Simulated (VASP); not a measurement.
# Band gap of RbCl: mesh and cell

How far does the LDA gap of RbCl depend on mesh and cell? The starting structure is a measured crystal structure from the Crystallography Open Database. Cell and atoms stay as given unless a step says otherwise.

Program: VASP 6.6.1. Level of theory: Kohn-Sham DFT with plane waves and PAW; LDA. Results are calculated unless marked as measured.

**1. The starting structure**

The structure is cubic, space group Fm-3m (No. 225). The conventional cell has a = 6.579 Å, b = 6.579 Å, c = 6.579 Å, α = 90.00°, β = 90.00°, γ = 90.00°. Rb has 6 Cl at 3.29 Å nearest. Nearest to Cl lie 6 Rb at 3.29 Å. Farther neighbours and most contacts between anions are not listed.

**2. Reference bands**

INCAR

```
SYSTEM = RbCl
PREC = Accurate
ENCUT = 350
EDIFF = 1E-06
NELM = 100
ISMEAR = 0
SIGMA = 0.03
LREAL = .FALSE.
ALGO = Normal
GGA = CA
NBANDS = 20
LORBIT = 11
LWAVE = .FALSE.
LCHARG = .FALSE.
KPAR = 4
LASPH = .TRUE.
```

POSCAR

```
RbCl
1.0
    0.0000000000      3.2895000000      3.2895000000
    3.2895000000      0.0000000000      3.2895000000
    3.2895000000      3.2895000000      0.0000000000
Rb Cl
1 1
Direct
    0.0000000000      0.0000000000      0.0000000000
    0.5000000000      0.5000000000      0.5000000000
```

KPOINTS

```
Automatic mesh
0
Gamma
6 6 6
0 0 0
```

KPOINTS_OPT

```
Line mode
10
Line-mode
Reciprocal
  0.00000000   0.00000000   0.00000000 GAMMA
  0.50000000   0.00000000   0.50000000 X

  0.50000000   0.00000000   0.50000000 X
  0.50000000   0.25000000   0.75000000 W

  0.50000000   0.25000000   0.75000000 W
  0.37500000   0.37500000   0.75000000 K

  0.37500000   0.37500000   0.75000000 K
  0.00000000   0.00000000   0.00000000 GAMMA

  0.00000000   0.00000000   0.00000000 GAMMA
  0.50000000   0.50000000   0.50000000 L

  0.50000000   0.50000000   0.50000000 L
  0.62500000   0.25000000   0.62500000 U

  0.62500000   0.25000000   0.62500000 U
  0.50000000   0.25000000   0.75000000 W

  0.50000000   0.25000000   0.75000000 W
  0.50000000   0.50000000   0.50000000 L

  0.50000000   0.50000000   0.50000000 L
  0.37500000   0.37500000   0.75000000 K

  0.62500000   0.25000000   0.62500000 U
  0.50000000   0.00000000   0.50000000 X
```

Potentials, in the order of the species: Rb_sv and Cl (LDA family, release 64).

Run with:

```
$ mpirun -np 4 vasp_std
```

The program printed:

```text
[banner, memory and clock lines left out]
running    4 mpi-ranks, on    1 nodes
 distrk:  each k-point on    1 cores,    4 groups
 distr:  one band on    1 cores,    1 groups

 POSCAR found type information on POSCAR RbCl
 POSCAR found :  2 types and       2 ions
 LDA part: xc-table for (Slater(with rela. corr.)+CA(PZ))
 , standard interpolation
 POSCAR, INCAR and KPOINTS ok, starting setup
 FFT: planning ... GRIDC
 FFT: planning ... GRID_SOFT
 FFT: planning ... GRID
 WAVECAR not read
 entering main loop
       N       E                     dE             d eps       ncg     rms          rms(c)
DAV:   1     0.616314148714E+02    0.61631E+02   -0.52619E+03   640   0.513E+02
DAV:   2    -0.342782109945E+01   -0.65059E+02   -0.59427E+02   856   0.123E+02
DAV:   3    -0.748034711881E+01   -0.40525E+01   -0.40289E+01   804   0.282E+01
DAV:   4    -0.760036071668E+01   -0.12001E+00   -0.11994E+00   952   0.467E+00
DAV:   5    -0.760089381340E+01   -0.53310E-03   -0.53309E-03   808   0.328E-01    0.308E+00
DAV:   6    -0.727101234868E+01    0.32988E+00   -0.26707E-01   752   0.248E+00    0.231E+00
DAV:   7    -0.723707654750E+01    0.33936E-01   -0.51101E-02   848   0.119E+00    0.134E+00
DAV:   8    -0.723578201703E+01    0.12945E-02   -0.98231E-03   792   0.440E-01    0.184E-01
DAV:   9    -0.723570643173E+01    0.75585E-04   -0.63243E-04   844   0.114E-01    0.826E-02
DAV:  10    -0.723583956747E+01   -0.13314E-03   -0.10372E-04   732   0.507E-02    0.805E-03
DAV:  11    -0.723584156342E+01   -0.19959E-05   -0.44355E-06   788   0.108E-02    0.641E-03
DAV:  12    -0.723584256171E+01   -0.99829E-06   -0.16553E-06   724   0.637E-03
   1 F= -.72358426E+01 E0= -.72358426E+01  d E =-.329387E-30
 Start KPOINTS_OPT (optional k-point list driver)
k-point batch [1-16\100]
       N       E                     dE             ncg
DAV:   1    -0.146703721821E+04   -0.63504E+04      640
DAV:   2    -0.241823567395E+04   -0.95120E+03      840
DAV:   3    -0.247168193327E+04   -0.53446E+02      808
DAV:   4    -0.247355999529E+04   -0.18781E+01      948
DAV:   5    -0.247356897882E+04   -0.89835E-02      832
DAV:   6    -0.247356914521E+04   -0.16640E-03      940
DAV:   7    -0.247356914575E+04   -0.53596E-06      764
[...]
k-point batch [97-100\100]
       N       E                     dE             ncg
DAV:   1     0.455463505574E+04   -0.20934E+04      160
DAV:   2     0.432867549878E+04   -0.22596E+03      212
DAV:   3     0.431527022110E+04   -0.13405E+02      200
DAV:   4     0.431493525538E+04   -0.33497E+00      228
DAV:   5     0.431493348779E+04   -0.17676E-02      200
DAV:   6     0.431493344418E+04   -0.43611E-04      232
DAV:   7     0.431493344405E+04   -0.13326E-06      184
```

Wall time 5.8 s (4 MPI ranks of Intel Xeon 6975P-C (Granite Rapids), shared host); peak memory 0.55 GiB.

The logs omit lines about the potential files and the build; timing stands in the text.

Parts of OUTCAR (step 2):

```text
ion  position               nearest neighbor table
   1  0.000  0.000  0.000-   2 3.29   2 3.29   2 3.29   2 3.29   2 3.29   2 3.29
   2  0.500  0.500  0.500-   1 3.29   1 3.29   1 3.29   1 3.29   1 3.29   1 3.29

  LATTYP: Found a face centered cubic cell.
 ALAT       =     6.5790000000

 Subroutine GETGRP returns: Found 48 space group operations
 (whereof 48 operations were pure point group operations)

The static configuration has the point symmetry O_h .

 Found     16 irreducible k-points:

   k-points           NKPTS =     16   k-points in BZ     NKDIM =     16   number of bands    NBANDS=     20

   dimension x,y,z NGX =    28 NGY =   28 NGZ =   28
   dimension x,y,z NGXF=    56 NGYF=   56 NGZF=   56

   ENCUT  =  350.0 eV  25.72 Ry    5.07 a.u.   7.10  7.10  7.10*2*pi/ulx,y,z

   NELECT =      16.0000    total number of electrons

 k-points in reciprocal lattice and weights: Automatic mesh
   0.00000000  0.00000000  0.00000000       0.005
   0.16666667  0.00000000  0.00000000       0.037
   0.33333333  0.00000000  0.00000000       0.037
   0.50000000  0.00000000  0.00000000       0.019
   0.16666667  0.16666667  0.00000000       0.028
   0.33333333  0.16666667  0.00000000       0.111
   0.50000000  0.16666667  0.00000000       0.111
  -0.33333333  0.16666667  0.00000000       0.111
  -0.16666667  0.16666667  0.00000000       0.056
[...]
-0.33333333  0.33333333  0.16666667       0.111
  -0.33333333  0.50000000  0.16666667       0.056

 average (electrostatic) potential at core
       1 -37.1701       2 -98.4972

 E-fermi :  -1.9044

 k-point     1 :       0.0000    0.0000    0.0000
  band No.  band energies     occupation
    ...
      4     -10.0349      2.00000
      5     -10.0349      2.00000
      6      -2.1403      2.00000
      7      -2.1403      2.00000
      8      -2.1403      2.00000
      9       2.4190      0.00000
     10       5.5708      0.00000
     11       5.5708      0.00000
     12       5.5708      0.00000
     13       6.6145      0.00000
    ...

 k-point     2 :       0.1667    0.0000    0.0000
  band No.  band energies     occupation
    ...
      4     -10.0384      2.00000
      5     -10.0284      2.00000
      6      -2.4242      2.00000
      7      -2.2361      2.00000
      8      -2.2361      2.00000
      9       3.0622      0.00000
     10       5.3674      0.00000
     11       5.9209      0.00000
     12       5.9209      0.00000
     13       7.0273      0.00000
    ...

 k-point     3 :       0.3333    0.0000    0.0000
  band No.  band energies     occupation
    ...
      4     -10.0453      2.00000
      5     -10.0159      2.00000
      6      -2.8817      2.00000
      7      -2.4162      2.00000
      8      -2.4162      2.00000
      9       4.4169      0.00000
     10       5.3336      0.00000
     11       6.8879      0.00000
     12       6.8879      0.00000
     13       8.0616      0.00000
    ...

  Total       -0.6906437     -0.6906437     -0.6906437     -0.0000000      0.0000000     -0.0000000
  in kB      -15.5433631    -15.5433631    -15.5433631     -0.0000000      0.0000000     -0.0000000
  external PRESSURE =     -15.5433631 kB  Pullay stress =       0.0000000 kB

  energy-cutoff  :      350.00
  volume of cell :       71.19
      direct lattice vectors                 reciprocal lattice vectors
     0.000000000  3.289500000  3.289500000    -0.151998784  0.151998784  0.151998784
     3.289500000  0.000000000  3.289500000     0.151998784 -0.151998784  0.151998784
     3.289500000  3.289500000  0.000000000     0.151998784  0.151998784 -0.151998784

 POSITION                                       TOTAL-FORCE (eV/Angst)
 -----------------------------------------------------------------------------------
      0.00000      0.00000      0.00000        -0.000000     -0.000000     -0.000000
      3.28950      3.28950      3.28950         0.000000      0.000000      0.000000
 -----------------------------------------------------------------------------------
    total drift:                                0.000000      0.000000      0.000000

  FREE ENERGIE OF THE ION-ELECTRON SYSTEM (eV)
  ---------------------------------------------------
  free  energy   TOTEN  =        -7.2358425617 eV

  energy  without entropy=       -7.2358425617  energy(sigma->0) =       -7.23584256

 total charge
# of ion       s       p       d       tot
------------------------------------------
    1        1.939   5.340   0.024   7.303
    2        1.585   3.523   0.000   5.108
--------------------------------------------------
tot          3.524   8.863   0.024  12.411

[... 3 further parts left out ...]
```

The reference gap is 4.559 eV.

**3. Bands with cell and atoms relaxed by LDA**

Against step 2 the input has another starting structure. The cell comes from a relaxation at this level, not shown (64.91 Å³).

INCAR is that of step 2.

POSCAR

```
RbCl
1.0
    0.0000000000      3.1897385381      3.1897385381
    3.1897385381      0.0000000000      3.1897385381
    3.1897385381      3.1897385381      0.0000000000
Rb Cl
1 1
Direct
    0.0000000000      0.0000000000      0.0000000000
    0.5000000000      0.5000000000      0.5000000000
```

KPOINTS is that of step 2.

KPOINTS_OPT is that of step 2.

Run with:

```
$ mpirun -np 4 vasp_std
```

The program printed:

```text
[... set-up lines as in an earlier step ...]
 entering main loop
       N       E                     dE             d eps       ncg     rms          rms(c)
DAV:   1     0.571819086088E+02    0.57182E+02   -0.51253E+03   640   0.507E+02
DAV:   2    -0.436069964421E+01   -0.61543E+02   -0.58486E+02   808   0.130E+02
DAV:   3    -0.753588190797E+01   -0.31752E+01   -0.31584E+01   812   0.267E+01
DAV:   4    -0.760943575147E+01   -0.73554E-01   -0.73525E-01   920   0.391E+00
[...]
DAV:  10    -0.726807676899E+01   -0.98897E-04   -0.83943E-05   732   0.455E-02    0.779E-03
DAV:  11    -0.726807972857E+01   -0.29596E-05   -0.40692E-06   796   0.899E-03    0.505E-03
DAV:  12    -0.726808061986E+01   -0.89129E-06   -0.12563E-06   712   0.600E-03
   1 F= -.72680806E+01 E0= -.72680806E+01  d E =-.370177E-23
 Start KPOINTS_OPT (optional k-point list driver)
k-point batch [1-16\100]
       N       E                     dE             ncg
DAV:   1    -0.130349674031E+04   -0.60709E+04      640
DAV:   2    -0.230455310578E+04   -0.10011E+04      832
DAV:   3    -0.235702511955E+04   -0.52472E+02      824
DAV:   4    -0.235847145139E+04   -0.14463E+01      944
DAV:   5    -0.235848013443E+04   -0.86830E-02      840
DAV:   6    -0.235848023238E+04   -0.97954E-04      940
DAV:   7    -0.235848023271E+04   -0.32806E-06      704
[...]
k-point batch [97-100\100]
       N       E                     dE             ncg
DAV:   1     0.505813180039E+04   -0.18881E+04      160
DAV:   2     0.480974380144E+04   -0.24839E+03      212
DAV:   3     0.479599545022E+04   -0.13748E+02      196
DAV:   4     0.479560019265E+04   -0.39526E+00      228
DAV:   5     0.479559867193E+04   -0.15207E-02      192
DAV:   6     0.479559864640E+04   -0.25530E-04      240
DAV:   7     0.479559864633E+04   -0.73061E-07      164
```

Elapsed: 7.4 s, on 4 MPI ranks; peak memory 0.53 GiB.

OUTCAR, selected parts (step 3):

```text
  Total        0.0211597      0.0211597      0.0211597     -0.0000000      0.0000000      0.0000000
  in kB        0.5223065      0.5223065      0.5223065     -0.0000000      0.0000000      0.0000000
  external PRESSURE =       0.5223065 kB  Pullay stress =       0.0000000 kB

 POSITION                                       TOTAL-FORCE (eV/Angst)
 -----------------------------------------------------------------------------------
      0.00000      0.00000      0.00000         0.000000      0.000000     -0.000000
      3.18974      3.18974      3.18974        -0.000000     -0.000000      0.000000
 -----------------------------------------------------------------------------------
    total drift:                                0.000000      0.000000      0.000000

  FREE ENERGIE OF THE ION-ELECTRON SYSTEM (eV)
  ---------------------------------------------------
  free  energy   TOTEN  =        -7.2680806199 eV

  energy  without entropy=       -7.2680806199  energy(sigma->0) =       -7.26808062

[... 1 part as in an earlier step ...]

[... 2 further parts left out ...]
[key lines of the parts left out:]
E-fermi :  -1.5597
```

With cell and atoms relaxed by LDA the gap is 4.852 eV, +0.292 eV from the reference.

**4. Bands with an 8×8×8 mesh**

Against step 2 the input has an 8×8×8 mesh.

INCAR is that of step 3.

POSCAR

```
RbCl
1.0
    0.0000000000      3.2895000000      3.2895000000
    3.2895000000      0.0000000000      3.2895000000
    3.2895000000      3.2895000000      0.0000000000
Rb Cl
1 1
Direct
    0.0000000000      0.0000000000      0.0000000000
    0.5000000000      0.5000000000      0.5000000000
```

KPOINTS

```
Automatic mesh
0
Gamma
8 8 8
0 0 0
```

KPOINTS_OPT is that of step 3.

Run with:

```
$ mpirun -np 4 vasp_std
```

The program printed:

```text
[... set-up lines as in an earlier step ...]
 entering main loop
       N       E                     dE             d eps       ncg     rms          rms(c)
DAV:   1     0.611420436574E+02    0.61142E+02   -0.51798E+03  1160   0.512E+02
DAV:   2    -0.349829440064E+01   -0.64640E+02   -0.59809E+02  1544   0.126E+02
DAV:   3    -0.749723586017E+01   -0.39989E+01   -0.39732E+01  1440   0.288E+01
DAV:   4    -0.760037460380E+01   -0.10314E+00   -0.10310E+00  1720   0.469E+00
[...]
DAV:  10    -0.723583546366E+01   -0.13069E-03   -0.10242E-04  1328   0.508E-02    0.807E-03
DAV:  11    -0.723583751847E+01   -0.20548E-05   -0.42824E-06  1380   0.108E-02    0.645E-03
DAV:  12    -0.723583849240E+01   -0.97393E-06   -0.16975E-06  1324   0.638E-03
   1 F= -.72358385E+01 E0= -.72358385E+01  d E =-.141331E-30
 Start KPOINTS_OPT (optional k-point list driver)
k-point batch [1-29\100]
       N       E                     dE             ncg
DAV:   1    -0.261634476751E+04   -0.12776E+05     1160
DAV:   2    -0.438990332388E+04   -0.17736E+04     1532
DAV:   3    -0.449310551201E+04   -0.10320E+03     1436
DAV:   4    -0.449635895722E+04   -0.32534E+01     1684
DAV:   5    -0.449639174375E+04   -0.32787E-01     1444
DAV:   6    -0.449639202348E+04   -0.27973E-03     1704
DAV:   7    -0.449639202497E+04   -0.14949E-05     1280
DAV:   8    -0.449639202502E+04   -0.48102E-07      948
[...]
k-point batch [88-100\100]
       N       E                     dE             ncg
DAV:   1     0.469988365727E+04   -0.65414E+04      520
DAV:   2     0.395063197476E+04   -0.74925E+03      700
DAV:   3     0.390997760050E+04   -0.40654E+02      648
DAV:   4     0.390893919519E+04   -0.10384E+01      728
DAV:   5     0.390892725962E+04   -0.11936E-01      656
DAV:   6     0.390892716391E+04   -0.95716E-04      748
DAV:   7     0.390892716341E+04   -0.49881E-06      528
```

It took 8.8 s on 4 MPI ranks; peak memory 0.6 GiB; 26 s of CPU time.

From OUTCAR (step 4):

```text
  Total       -0.6906339     -0.6906339     -0.6906339      0.0000000      0.0000000      0.0000000
  in kB      -15.5431407    -15.5431407    -15.5431407      0.0000000      0.0000000      0.0000000
  external PRESSURE =     -15.5431407 kB  Pullay stress =       0.0000000 kB

 POSITION                                       TOTAL-FORCE (eV/Angst)
 -----------------------------------------------------------------------------------
      0.00000      0.00000      0.00000        -0.000000      0.000000      0.000000
      3.28950      3.28950      3.28950         0.000000     -0.000000     -0.000000
 -----------------------------------------------------------------------------------
    total drift:                                0.000000      0.000000      0.000000

  FREE ENERGIE OF THE ION-ELECTRON SYSTEM (eV)
  ---------------------------------------------------
  free  energy   TOTEN  =        -7.2358384924 eV

  energy  without entropy=       -7.2358384924  energy(sigma->0) =       -7.23583849

[... 1 part as in an earlier step ...]

[... 2 further parts left out ...]
[key lines of the parts left out:]
E-fermi :  -1.9044
```

With an 8×8×8 mesh the gap is 4.559 eV, +0.000 eV from the reference.

**5. Comparison**

```tsv
run	gap (eV)	change (eV)	core minutes
reference	4.559	-	0.387
cell and atoms relaxed by LDA	4.852	0.292	0.493
an 8×8×8 mesh	4.559	0.0	0.587
```

Core minutes are wall time times ranks of the run shown, on a shared host.

**6. Outcome**

- reference gap: 4.559 eV
- gap with cell and atoms relaxed by LDA: 4.852 eV
- gap with an 8×8×8 mesh: 4.559 eV

What this shows: Among the runs that read a gap along the path, the one with cell and atoms relaxed by LDA moves it most, by +0.292 eV. On finer settings it changes by +0.000 eV with an 8×8×8 mesh. The functional's own error isn't tested here. Further runs on this material are not shown.

[Lines on the potential files, build, host, timing and source positions are cut from VASP's logs without a mark.]

[Logs are printed without paths, hosts, clocks, repeated set-up lines and the standing remarks that a program may print on its own settings, such as how far it seeks lower states.]

[Hosts, paths, dates, database ids (printed as entryN), source tags and the programs' standing remarks are cut or masked in the printed files.]
